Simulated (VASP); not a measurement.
# LaGdCl2O2 (P4mm) in VASP: single point with PBEsol+U

Aim: the single point of LaGdCl2O2 with PBEsol+U.

Program: VASP 6.6.1. These are calculated values, not measurements. Logs are shortened: lines on timing, memory, paths and dates and some standing lists are left out, and cuts for length are marked.

## (1) The cell of the first run

The structure is tetragonal, space group P4mm (No. 99). The conventional cell has a = 3.997 Å, b = 3.997 Å, c = 6.744 Å, α = 90.00°, β = 90.00°, γ = 90.00°. Cl (site symmetry 4mm) has 2 La at 3.07 to 3.67 Å and 4 Gd at 3.12 Å and 4 O at 3.15 Å and 8 Cl at 3.31 to 4.00 Å within 4.0 Å. Cl (site symmetry 4mm) has 2 Gd at 3.05 to 3.70 Å and 4 La at 3.13 Å and 4 O at 3.27 Å and 8 Cl at 3.31 to 4.00 Å within 4.0 Å. Gd (site symmetry 4mm) has 4 O at 2.29 Å within 3.0 Å. La (site symmetry 4mm) has 4 O at 2.35 Å and 1 Cl at 3.07 Å within 3.1 Å. O (site symmetry 2mm) has 2 Gd at 2.29 Å and 2 La at 2.35 Å and 4 O at 2.83 Å within 3.0 Å.

## (2) Single point, PBEsol+U, collinear spin, ferromagnetic start

Contents of INCAR:

```
SYSTEM = LaGdCl2O2
PREC = Accurate ; ENCUT = 520
EDIFF = 1E-7 ; ISMEAR = 0
SIGMA = 0.02 ; LREAL = .FALSE.
LASPH = .TRUE. ; NELM = 150
ALGO = Normal ; ISIF = 2
LWAVE = .FALSE. ; LCHARG = .FALSE.
ISPIN = 2 ; MAGMOM = 0 0 7.55 0 0 0
LORBIT = 11 ; LMAXMIX = 6
LDAU = .TRUE. ; LDAUTYPE = 2
LDAUL = -1 3 -1 -1 ; LDAUU = 0 6 0 0
LDAUJ = 0 0 0 0 ; LDAUPRINT = 1
GGA = PS ; NBANDS = 40
```

Contents of KPOINTS:

```
Automatic mesh
0
G
  6 6 4
  0 0 0
```

Contents of POSCAR:

```
LaGdCl2O2
1.0
    3.9969674813      0.0000000000      0.0000000000
    0.0000000000      3.9969674813      0.0000000000
    0.0000000000      0.0000000000      6.7438042052
Cl Gd La O
2 1 1 2
Direct
    0.0000000000      0.0000000000      0.6323240860
    0.5000000000      0.5000000000      0.3763264103
    0.5000000000      0.5000000000      0.8279612961
    0.0000000000      0.0000000000      0.1764819847
    0.5000000000      0.0000000000      0.9927526114
    0.0000000000      0.5000000000      0.9927526114
```

Potentials or basis: VASP PAW PBE potentials, release 64 (Cl, Gd, La, O).

The run is started by

```bash
> cat potpaw_PBE.64/Cl/POTCAR potpaw_PBE.64/Gd/POTCAR potpaw_PBE.64/La/POTCAR potpaw_PBE.64/O/POTCAR > POTCAR
> mpirun -np 1 vasp_std > vasp.out
```

OUTCAR:

```text
SYSTEM = LaGdCl2O2
   PREC = Accurate
   ENCUT = 520
   EDIFF = 1E-7
   ISMEAR = 0
   LREAL = .FALSE.
   LASPH = .TRUE.
   NELM = 150
   ISIF = 2
   ISPIN = 2
   LORBIT = 11
   GGA = PS

 ion  position               nearest neighbor table
   1  0.000  0.000  0.632-   4 3.07
   2  0.500  0.500  0.376-   3 3.05   4 3.13   4 3.13   4 3.13   4 3.13
   3  0.500  0.500  0.828-   5 2.29   6 2.29   5 2.29   6 2.29   2 3.05
   4  0.000  0.000  0.176-   5 2.35   6 2.35   6 2.35   5 2.35   1 3.07   2 3.13   2 3.13   2 3.13
                             2 3.13
   5  0.500  0.000  0.993-   3 2.29   3 2.29   4 2.35   4 2.35
   6  0.000  0.500  0.993-   3 2.29   3 2.29   4 2.35   4 2.35

  LATTYP: Found a simple tetragonal cell.
 ALAT       =     3.9969674813
 C/A-ratio  =     1.6872301906

  Lattice vectors:

 A1 = (   3.9969674813,   0.0000000000,   0.0000000000)
 A2 = (   0.0000000000,   3.9969674813,   0.0000000000)
 A3 = (   0.0000000000,   0.0000000000,   6.7438042052)

Analysis of symmetry for initial positions (statically):
=====================================================================
 Subroutine PRICEL returns:
 Original cell was already a primitive cell.

 Routine SETGRP: Setting up the symmetry group for a
 simple tetragonal supercell.

 Subroutine GETGRP returns: Found  8 space group operations
 (whereof  8 operations were pure point group operations)
 out of a pool of 16 trial point group operations.

The static configuration has the point symmetry C_4v.

Analysis of symmetry for dynamics (positions and initial velocities):
=====================================================================
 Subroutine PRICEL returns:
 Original cell was already a primitive cell.

 Routine SETGRP: Setting up the symmetry group for a
 simple tetragonal supercell.

 Subroutine GETGRP returns: Found  8 space group operations
 (whereof  8 operations were pure point group operations)
 out of a pool of 16 trial point group operations.

The dynamic configuration has the point symmetry C_4v.

Analysis of structural, dynamic, and magnetic symmetry:
=====================================================================
 Subroutine PRICEL returns:
 Original cell was already a primitive cell.

 Routine SETGRP: Setting up the symmetry group for a
 simple tetragonal supercell.

 Subroutine GETGRP returns: Found  8 space group operations
 (whereof  8 operations were pure point group operations)
 out of a pool of 16 trial point group operations.

The overall configuration has the point symmetry C_4v.

 Subroutine INISYM returns: Found  8 space group operations
 (whereof  8 operations are pure point group operations),
 and found     1 'primitive' translations

----------------------------------------------------------------------------------------

[... 152 lines left out ...]
 -0.0000  0.0000  0.0000  0.9934  0.0000  0.0000  0.0000
 -0.0000 -0.0000 -0.0000  0.0000  0.9920 -0.0000 -0.0006
 -0.0000 -0.0000 -0.0000  0.0000 -0.0000  0.9963 -0.0000
  0.0000 -0.0000 -0.0000  0.0000 -0.0006 -0.0000  0.9941

spin component  2

  0.0087 -0.0000  0.0011 -0.0000  0.0000 -0.0000  0.0000
 -0.0000  0.0060  0.0000 -0.0000  0.0000 -0.0000 -0.0000
  0.0011  0.0000  0.0040  0.0000 -0.0000 -0.0000 -0.0000
 -0.0000 -0.0000  0.0000  0.0073  0.0000  0.0000  0.0000
  0.0000  0.0000 -0.0000  0.0000  0.0040  0.0000 -0.0011
 -0.0000 -0.0000 -0.0000  0.0000  0.0000  0.0145 -0.0000
  0.0000 -0.0000 -0.0000  0.0000 -0.0011 -0.0000  0.0087

 occupancies and eigenvectors

  o =  0.0037  v =  0.0000  0.0000  0.0000  0.0000  0.0000  0.0000  0.0000  0.0000 -0.0000  0.0000 -0.0000 -0.9751  0.0000 -0.2216      0.0000  0.0000  0.0000  0.0000  0.0000  0.0000  0.0000  0.0000  0.0000  0.0000  0.0000  0.0000  0.0000  0.0000
  o =  0.0037  v =  0.0000  0.0000  0.0000  0.0000  0.0000  0.0000  0.0000  0.2216  0.0000 -0.9751  0.0000 -0.0000  0.0000 -0.0000      0.0000  0.0000  0.0000  0.0000  0.0000  0.0000  0.0000  0.0000  0.0000  0.0000  0.0000  0.0000  0.0000  0.0000
  o =  0.0060  v =  0.0000  0.0000  0.0000  0.0000  0.0000  0.0000  0.0000  0.0000 -1.0000  0.0000  0.0000  0.0000  0.0000  0.0000      0.0000  0.0000  0.0000  0.0000  0.0000  0.0000  0.0000  0.0000  0.0000  0.0000  0.0000  0.0000  0.0000  0.0000
  o =  0.0073  v =  0.0000  0.0000  0.0000  0.0000  0.0000  0.0000  0.0000  0.0000  0.0000  0.0000  1.0000  0.0000 -0.0000 -0.0000      0.0000  0.0000  0.0000  0.0000  0.0000  0.0000  0.0000  0.0000  0.0000  0.0000  0.0000  0.0000  0.0000  0.0000
  o =  0.0090  v =  0.0000  0.0000  0.0000  0.0000  0.0000  0.0000  0.0000 -0.9751  0.0000 -0.2216  0.0000 -0.0000  0.0000 -0.0000      0.0000  0.0000  0.0000  0.0000  0.0000  0.0000  0.0000  0.0000  0.0000  0.0000  0.0000  0.0000  0.0000  0.0000
  o =  0.0090  v =  0.0000  0.0000  0.0000  0.0000  0.0000  0.0000  0.0000  0.0000  0.0000 -0.0000  0.0000 -0.2216  0.0000  0.9751      0.0000  0.0000  0.0000  0.0000  0.0000  0.0000  0.0000  0.0000  0.0000  0.0000  0.0000  0.0000  0.0000  0.0000
  o =  0.0145  v =  0.0000  0.0000  0.0000  0.0000  0.0000  0.0000  0.0000  0.0000  0.0000 -0.0000 -0.0000  0.0000 -1.0000  0.0000      0.0000  0.0000  0.0000  0.0000  0.0000  0.0000  0.0000  0.0000  0.0000  0.0000  0.0000  0.0000  0.0000  0.0000
  o =  0.9919  v =  0.0000 -0.0000  0.0000 -0.0000  0.9674  0.0000  0.2534  0.0000  0.0000  0.0000  0.0000  0.0000  0.0000  0.0000      0.0000  0.0000  0.0000  0.0000  0.0000  0.0000  0.0000  0.0000  0.0000  0.0000  0.0000  0.0000  0.0000  0.0000
  o =  0.9919  v =  0.2534 -0.0000 -0.9674  0.0000  0.0000 -0.0000  0.0000  0.0000  0.0000  0.0000  0.0000  0.0000  0.0000  0.0000      0.0000  0.0000  0.0000  0.0000  0.0000  0.0000  0.0000  0.0000  0.0000  0.0000  0.0000  0.0000  0.0000  0.0000
  o =  0.9930  v =  0.0000  1.0000 -0.0000 -0.0000  0.0000  0.0000 -0.0000  0.0000  0.0000  0.0000  0.0000  0.0000  0.0000  0.0000      0.0000  0.0000  0.0000  0.0000  0.0000  0.0000  0.0000  0.0000  0.0000  0.0000  0.0000  0.0000  0.0000  0.0000
  o =  0.9934  v =  0.0000  0.0000  0.0000  1.0000  0.0000 -0.0000 -0.0000  0.0000  0.0000  0.0000  0.0000  0.0000  0.0000  0.0000      0.0000  0.0000  0.0000  0.0000  0.0000  0.0000  0.0000  0.0000  0.0000  0.0000  0.0000  0.0000  0.0000  0.0000
  o =  0.9942  v = -0.0000  0.0000 -0.0000  0.0000 -0.2534  0.0000  0.9674  0.0000  0.0000  0.0000  0.0000  0.0000  0.0000  0.0000      0.0000  0.0000  0.0000  0.0000  0.0000  0.0000  0.0000  0.0000  0.0000  0.0000  0.0000  0.0000  0.0000  0.0000
  o =  0.9942  v = -0.9674  0.0000 -0.2534  0.0000  0.0000  0.0000 -0.0000  0.0000  0.0000  0.0000  0.0000  0.0000  0.0000  0.0000      0.0000  0.0000  0.0000  0.0000  0.0000  0.0000  0.0000  0.0000  0.0000  0.0000  0.0000  0.0000  0.0000  0.0000
  o =  0.9963  v = -0.0000  0.0000  0.0000 -0.0000  0.0000 -1.0000  0.0000  0.0000  0.0000  0.0000  0.0000  0.0000  0.0000  0.0000      0.0000  0.0000  0.0000  0.0000  0.0000  0.0000  0.0000  0.0000  0.0000  0.0000  0.0000  0.0000  0.0000  0.0000

 number of electron      54.9999973 magnetization       6.9999871

 Free energy of the ion-electron system (eV)
  ---------------------------------------------------
  ext. energy  EPLUGINS =         0.00000000
  ---------------------------------------------------
  free energy    TOTEN  =       -50.38388105 eV

  energy without entropy =      -50.38388105  energy(sigma->0) =      -50.38388105

 E-fermi :   3.8422     XC(G=0): -10.6462

 val. band max:        3.7253245094   @ k =   0.0000   0.0000   0.0000
 cond. band min:       7.8044738374   @ k =   0.0000   0.0000   0.0000
 fundamental gap:      4.0791493280
 Fermi energy:         3.8422337824

 spin component 1

 k-point     1 :       0.0000    0.0000    0.0000
  band No.  band energies     occupation
      1     -38.9867      1.00000
      2     -25.8510      1.00000
      3     -16.7261      1.00000
      4     -16.3306      1.00000
      5     -16.3306      1.00000
      6     -12.4999      1.00000
[... 2009 lines left out ...]
     38       9.8083      0.00000
     39       9.9829      0.00000

 [... further k-points ...]

 [bands above 39 left out]

------------------------ aborting loop because EDIFF is reached ----------------------------------------

  FORCE on cell =-STRESS in cart. coord.  units (eV):
  Direction    XX          YY          ZZ          XY          YZ          ZX
  --------------------------------------------------------------------------------------
  -------------------------------------------------------------------------------------
  Total        0.0046600      0.0046600     -0.0236012      0.0000000      0.0000000      0.0000000
  in kB        0.0692999      0.0692999     -0.3509762      0.0000000      0.0000000      0.0000000
  external PRESSURE =      -0.0707921 kB  Pullay stress =       0.0000000 kB

 VOLUME and BASIS-vectors are now :
 -----------------------------------------------------------------------------
  energy-cutoff  :      520.00
  volume of cell :      107.74
      direct lattice vectors                 reciprocal lattice vectors
     3.996967481  0.000000000  0.000000000     0.250189676  0.000000000  0.000000000
     0.000000000  3.996967481  0.000000000     0.000000000  0.250189676  0.000000000
     0.000000000  0.000000000  6.743804205     0.000000000  0.000000000  0.148284258

 POSITION                                       TOTAL-FORCE (eV/Angst)
 -----------------------------------------------------------------------------------
      0.00000      0.00000      4.26427        -0.000000     -0.000000     -0.004465
      1.99848      1.99848      2.53787        -0.000000      0.000000     -0.003103
      1.99848      1.99848      5.58361        -0.000000     -0.000000     -0.035246
      0.00000      0.00000      1.19016        -0.000000     -0.000000     -0.003322
      1.99848      0.00000      6.69493        -0.000000     -0.000000      0.023068
      0.00000      1.99848      6.69493         0.000000      0.000000      0.023068
 -----------------------------------------------------------------------------------
    total drift:                                0.000000      0.000000     -0.002025

  FREE ENERGIE OF THE ION-ELECTRON SYSTEM (eV)
  ---------------------------------------------------
  free  energy   TOTEN  =       -50.3838810534 eV

  energy  without entropy=      -50.3838810534  energy(sigma->0) =      -50.38388105

 total charge

# of ion       s       p       d       f       tot
--------------------------------------------------
    1        1.586   3.534   0.000   0.000   5.120
    2        1.586   3.538   0.000   0.000   5.124
    3        2.022   5.623   0.472   7.000  15.117
    4        2.037   5.670   0.670   0.246   8.623
    5        1.560   3.474   0.000   0.000   5.034
    6        1.560   3.474   0.000   0.000   5.034
--------------------------------------------------
tot         10.351  25.314   1.142   7.246  44.053

 magnetization (x)

# of ion       s       p       d       f       tot
--------------------------------------------------
    1       -0.000  -0.008   0.000   0.000  -0.008
    2       -0.000  -0.004   0.000   0.000  -0.004
    3       -0.006  -0.079   0.041   6.897   6.853
    4        0.000  -0.000  -0.001   0.001  -0.001
    5       -0.002  -0.016   0.000   0.000  -0.018
    6       -0.002  -0.016   0.000   0.000  -0.018
--------------------------------------------------
tot         -0.010  -0.125   0.040   6.898   6.803
```

It took 13 min on 1 thread of Intel Xeon Platinum 8375C at 2.90GHz (Ice Lake), shared host; peak memory 0.41 GiB.

Results:

| Quantity | Value |
| --- | --- |
| Free energy | -50.3839 eV |
| Pressure | 0.0 GPa |
| Largest force | 0.035 eV/Å |
| Band gap on the k mesh | 4.08 eV, direct |
| Net moment | 7.00 μB per cell |
| Site moments | Cl -0.01, -0.00; Gd +6.85; La -0.00; O -0.02 μB |
| Valence electrons inside the program's atomic spheres | Cl 5.12; Gd 15.12; La 8.62; O 5.03 |

Forces on the atoms (eV/Å):
```
Cl   0.000  0.000 -0.004
Cl   0.000  0.000 -0.003
Gd   0.000  0.000 -0.035
La   0.000  0.000 -0.003
O    0.000  0.000  0.023
O    0.000  0.000  0.023
```

Levels at points of the mesh, in eV from the valence-band top:
Spin up:
```
           k point  band 28  band 29  band 30  band 31  band 32  band 33  band 34  band 35
(0.00, 0.00, 0.00)    -1.26    -0.52     0.00     0.00     4.08     4.94     4.99     5.47
(0.50, 0.00, 0.00)    -1.28    -1.14    -0.54    -0.44     4.79     5.00     5.42     5.44
(0.50, 0.50, 0.00)    -0.72    -0.71    -0.37    -0.37     5.06     5.40     5.44     5.44
(0.00, 0.00, 0.50)    -0.85    -0.85    -0.20    -0.20     4.42     4.99     5.27     5.48
(0.50, 0.00, 0.50)    -0.84    -0.61    -0.51    -0.37     4.98     5.03     5.31     5.48
(0.50, 0.50, 0.50)    -0.71    -0.45    -0.45    -0.37     5.35     5.36     5.36     5.48
```
Spin down:
```csv
k point,band 20,band 21,band 22,band 23,band 24,band 25,band 26,band 27,band 28,band 29
"(0.00, 0.00, 0.00)",-1.32,-1.32,-0.50,-0.03,-0.03,4.09,5.18,5.24,5.47,5.47
"(0.50, 0.00, 0.00)",-1.51,-1.30,-1.22,-0.59,-0.55,4.95,5.30,5.38,5.47,5.47
"(0.50, 0.50, 0.00)",-1.26,-0.86,-0.74,-0.44,-0.44,5.37,5.37,5.41,5.43,5.45
"(0.00, 0.00, 0.50)",-0.94,-0.85,-0.85,-0.27,-0.27,4.44,5.22,5.32,5.33,5.48
"(0.50, 0.00, 0.50)",-1.21,-0.92,-0.61,-0.55,-0.49,5.04,5.22,5.37,5.48,5.50
"(0.50, 0.50, 0.50)",-0.86,-0.74,-0.51,-0.51,-0.42,5.35,5.35,5.39,5.43,5.43
```

Eigenvalues of the final occupation matrices:
| site | spin | trace | eigenvalues |
| --- | --- | --- | --- |
| site 3 f | 1 | 6.95 | 0.99 0.99 0.99 0.99 0.99 0.99 1.00 |
| site 3 f | 2 | 0.05 | 0.00 0.00 0.01 0.01 0.01 0.01 0.01 |

Caveat: the PAW data sets were made with another functional, which shifts forces and pressure a little; spin-orbit coupling is left out, which moves the levels of the heavy elements; a cell with one magnetic atom can't hold antiferromagnetic order, which such compounds often take.
